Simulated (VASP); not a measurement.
# Mg3Ge4As8 (a cell with a defect) in VASP: single point with PBE

Aim: the single point of Mg3Ge4As8 (a cell with a defect) with PBE.

All numbers are computed with VASP 6.6.1; they aren't measurements. Logs are shortened: lines on timing, memory, paths and dates and some standing lists are left out, and cuts for length are marked.

**1. The cell of the first run**

The cell holds a defect, 15 atoms: a = 7.060 Å, b = 7.060 Å, c = 8.516 Å, α = 90.00°, β = 90.00°, γ = 105.82°.

**2. Single point, PBE**

The input, INCAR:

```
SYSTEM = Mg3Ge4As8
ALGO = Normal ; EDIFF = 1E-6
ENCUT = 520 ; GGA = PE
GGA_COMPAT = .FALSE. ; ISIF = 2
ISMEAR = 0 ; LASPH = .TRUE.
LCHARG = .TRUE. ; LELF = .TRUE.
LREAL = .FALSE. ; LVHAR = .TRUE.
LWAVE = .FALSE. ; NBANDS = 64
NELM = 120 ; PREC = Accurate
SIGMA = 0.05
```

The input, KPOINTS:

```
k-points
0
G
  4 4 4
  0 0 0
```

The input, POSCAR:

```
Mg3Ge4As8
1.0
    3.0107026189     -3.0107026189      5.6316840891
    3.0107026189     -3.0107026189     -5.6316840891
    6.0214052377      6.0214052377      0.0000000000
Mg Ge As
3 4 8
Direct
    0.5029655937      0.0044775827      0.7565322911
    0.0050702711      0.9315139276      0.0518295128
    0.4952500658      0.5066205544      0.4822810267
    0.4870756379      0.5022721579      0.0046937548
    0.0013300661     -0.0033212957      0.5012212068
    0.5140016531      0.0039433908      0.2517790184
    0.0000878674      0.4846903338      0.7435657996
    0.3788142980      0.1364466548      0.0186208195
    0.8985870428      0.6251647457      0.4956310665
    0.3467454780      0.6469086216      0.2300002982
    0.8976762287      0.1139191979      0.7591526927
    0.3675268393      0.1160802067      0.4888148005
    0.8588553951      0.5917214479      0.9872674675
    0.8791388915      0.1409776356      0.2657975069
    0.3668748614      0.6152513644      0.7544791989
```

Potentials or basis: VASP PAW PBE potentials, release 64 (Mg, Ge_d, As).

Command:

```bash
$ cat potpaw_PBE.64/Mg/POTCAR potpaw_PBE.64/Ge_d/POTCAR potpaw_PBE.64/As/POTCAR > POTCAR
$ mpirun -np 1 vasp_std > vasp.out
```

OUTCAR:

```text
SYSTEM = Mg3Ge4As8
   EDIFF = 1E-6
   ENCUT = 520
   GGA = PE
   ISIF = 2
   ISMEAR = 0
   LASPH = .TRUE.
   LREAL = .FALSE.
   NELM = 120
   PREC = Accurate

 ion  position               nearest neighbor table
   1  0.503  0.004  0.757-  15 2.65   8 2.66  12 2.67  11 2.68
   2  0.005  0.932  0.052-  13 2.40  14 2.65   8 2.66  11 3.00
   3  0.495  0.507  0.482-  12 2.66  15 2.68  10 2.69   9 2.74
   4  0.487  0.502  0.005-   8 2.49  10 2.50  15 2.50  13 2.53
   5  0.001  0.997  0.501-  12 2.49  14 2.51   9 2.52  11 2.52
   6  0.514  0.004  0.252-  10 2.48   8 2.49  12 2.49  14 2.50
   7  0.000  0.485  0.744-  15 2.50  13 2.51   9 2.52  11 2.52
   8  0.379  0.136  0.019-   4 2.49   6 2.49   2 2.66   1 2.66
   9  0.899  0.625  0.496-   7 2.52   5 2.52   3 2.74
  10  0.347  0.647  0.230-   6 2.48   4 2.50   3 2.69
  11  0.898  0.114  0.759-   7 2.52   5 2.52   1 2.68   2 3.00
  12  0.368  0.116  0.489-   6 2.49   5 2.49   3 2.66   1 2.67
  13  0.859  0.592  0.987-   2 2.40   7 2.51   4 2.53
  14  0.879  0.141  0.266-   6 2.50   5 2.51   2 2.65
  15  0.367  0.615  0.754-   7 2.50   4 2.50   1 2.65   3 2.68

  LATTYP: Found a base centered orthorhombic cell.
 ALAT       =     8.5155529518
 B/A-ratio  =     1.3226819494
 C/A-ratio  =     1.0000000000

  Lattice vectors:

 A1 = (   3.0107026189,  -3.0107026189,   5.6316840891)
 A2 = (   3.0107026189,  -3.0107026189,  -5.6316840891)
 A3 = (   6.0214052377,   6.0214052377,   0.0000000000)

Analysis of symmetry for initial positions (statically):
=====================================================================
 Subroutine PRICEL returns:
 Original cell was already a primitive cell.

 Routine SETGRP: Setting up the symmetry group for a
 base centered orthorhombic supercell.

 Subroutine GETGRP returns: Found  1 space group operations
 (whereof  1 operations were pure point group operations)
 out of a pool of  8 trial point group operations.

The static configuration has the point symmetry C_1 .

Analysis of symmetry for dynamics (positions and initial velocities):
=====================================================================
 Subroutine PRICEL returns:
 Original cell was already a primitive cell.

 Routine SETGRP: Setting up the symmetry group for a
 base centered orthorhombic supercell.

 Subroutine GETGRP returns: Found  1 space group operations
 (whereof  1 operations were pure point group operations)
 out of a pool of  8 trial point group operations.
[... 143 lines left out ...]
   EFERMI_NEDOS =   21; number of points for ismear=-14 and -15
   IALGO  =     38    algorithm
   IMIX   =      4    mixing-type and parameters
     AMIX     =   0.40;   BMIX     =  1.00
     AMIX_MAG =   1.60;   BMIX_MAG =  1.00
  volume/ion in A,a.u.               =      27.23       183.73
  Fermi-wavevector in a.u.,A,eV,Ry     =   1.030988  1.948285 14.462122  1.062936
  Thomas-Fermi vector in A             =   2.165114
   LORBIT       =      0    0 simple, 1 ext, 2 COOP (PROOUT), +10 PAW based schemes
   GGA     = PE    functional components
   LHFCALC =     F    Hartree Fock is set to
   AEXX    =    0.0000 exact exchange contribution
   IVDW    =     0    specifies the selected vdW correction
   LEPSILON=     F    determine dielectric tensor
   LRPA    =     F    only Hartree local field effects (RPA)
 non-spin polarized calculation
 Gauss-broadening in eV      SIGMA  =   0.05
  energy-cutoff  :      520.00
  volume of cell :      408.38
 maximum number of plane-waves:     11049
 NGX is ok and might be reduce to    54
   NGX = 27   NGY = 27   NGZ = 31

 number of electron     102.0000013 magnetization

 Free energy of the ion-electron system (eV)
  ---------------------------------------------------
  ext. energy  EPLUGINS =         0.00000000
  ---------------------------------------------------
  free energy    TOTEN  =       -61.02386569 eV

  energy without entropy =      -61.01460556  energy(sigma->0) =      -61.01923562

 E-fermi :   2.1794     XC(G=0):  -8.5892

 val. band max:        2.1650780681   @ k =   0.5000   0.0000   0.5000
 cond. band min:       2.1894715544   @ k =   0.0000   0.5000   0.5000
 fundamental gap:      0.0243934863
 Fermi energy:         2.1794104986

 k-point     1 :       0.0000    0.0000    0.0000
  band No.  band energies     occupation
      1     -22.3295      2.00000
      2     -22.3265      2.00000
      3     -22.3213      2.00000
      4     -22.3201      2.00000
      5     -22.3102      2.00000
      6     -22.3053      2.00000
[... 1573 lines left out ...]
     62       5.8669      0.00000
     63       6.1683      0.00000

 [... further k-points ...]

 [bands above 63 left out]

------------------------ aborting loop because EDIFF is reached ----------------------------------------

  FORCE on cell =-STRESS in cart. coord.  units (eV):
  Direction    XX          YY          ZZ          XY          YZ          ZX
  --------------------------------------------------------------------------------------
  -------------------------------------------------------------------------------------
  Total       -2.1341513     -5.3762342     -5.6826141     -1.5457779      0.2674671     -1.9477451
  in kB       -8.3728208    -21.0923403    -22.2943467     -6.0644816      1.0493417     -7.6415015
  external PRESSURE =     -17.2531693 kB  Pullay stress =       0.0000000 kB

 VOLUME and BASIS-vectors are now :
 -----------------------------------------------------------------------------
  energy-cutoff  :      520.00
  volume of cell :      408.38
      direct lattice vectors                 reciprocal lattice vectors
     3.010702619 -3.010702619  5.631684089     0.083037095 -0.083037095  0.088783389
     3.010702619 -3.010702619 -5.631684089     0.083037095 -0.083037095 -0.088783389
     6.021405238  6.021405238  0.000000000     0.083037095  0.083037095  0.000000000

 POSITION                                       TOTAL-FORCE (eV/Angst)
 -----------------------------------------------------------------------------------
      6.08315      3.02763      2.80733         0.008305     -0.086459     -0.040387
      3.13186     -2.50769     -5.21744         0.973325     -1.013101     -0.843760
      5.92034     -0.11232     -0.06403        -0.068219     -0.018538      0.075345
      3.00689     -2.95037     -0.08558        -0.077550     -0.052982      0.111716
      6.02276      0.01335     -5.60549         0.032199      0.093520      0.005191
      3.07544     -0.04331      2.87249         0.015145     -0.033160     -0.044869
      5.93683      3.01779     -2.72913        -0.005397      0.051410      0.027363
      1.66342     -1.43917      1.36494         0.012358     -0.050023      0.096843
      7.57196     -1.60317      1.53983        -0.112981      0.086674      0.002701
      4.37652     -1.60667     -1.69042         0.000202      0.117410      0.017050
      7.61678      1.52555      4.41387        -0.061745     -0.100041      0.091282
      4.39935      1.48736      1.41607         0.156108      0.007019      0.044262
     10.31199      1.57748      1.50441        -0.986058      0.689376      0.635745
      4.67174     -1.47079      4.15709         0.078647      0.167864     -0.192821
      7.49992      1.58613     -1.39878         0.035660      0.141031      0.014340
 -----------------------------------------------------------------------------------
    total drift:                                0.003216     -0.000026     -0.000155

  FREE ENERGIE OF THE ION-ELECTRON SYSTEM (eV)
  ---------------------------------------------------
  free  energy   TOTEN  =       -61.0238656909 eV

  energy  without entropy=      -61.0146055559  energy(sigma->0) =      -61.01923562
```

stdout:

```text
POSCAR found type information on POSCAR MgGeAs
 POSCAR found :  3 types and      15 ions
 scaLAPACK will be used
 LDA part: xc-table for (Slater+PW92), standard interpolation
 POSCAR, INCAR and KPOINTS ok, starting setup
 FFT: planning ... GRIDC
 FFT: planning ... GRID_SOFT
 FFT: planning ... GRID
 WAVECAR not read
 entering main loop
```

Wall time 22 min (1 thread of Intel Xeon 8259CL, shared host); peak memory 0.93 GiB.

Results:

```
Free energy            : -61.0239 eV
Pressure               : -1.7 GPa
Largest force          : 1.639 eV/Å
Band gap on the k mesh : zero (bands 51 and 52 overlap by 0.53 eV)
```

Forces on the atoms (eV/Å):
```
Mg   0.008 -0.086 -0.040
Mg   0.973 -1.013 -0.844
Mg  -0.068 -0.019  0.075
Ge  -0.078 -0.053  0.112
Ge   0.032  0.094  0.005
Ge   0.015 -0.033 -0.045
Ge  -0.005  0.051  0.027
As   0.012 -0.050  0.097
As  -0.113  0.087  0.003
As   0.000  0.117  0.017
As  -0.062 -0.100  0.091
As   0.156  0.007  0.044
As  -0.986  0.689  0.636
As   0.079  0.168 -0.193
As   0.036  0.141  0.014
```

The gap in the log of VASP goes by the Fermi energy; the results here count the filled bands.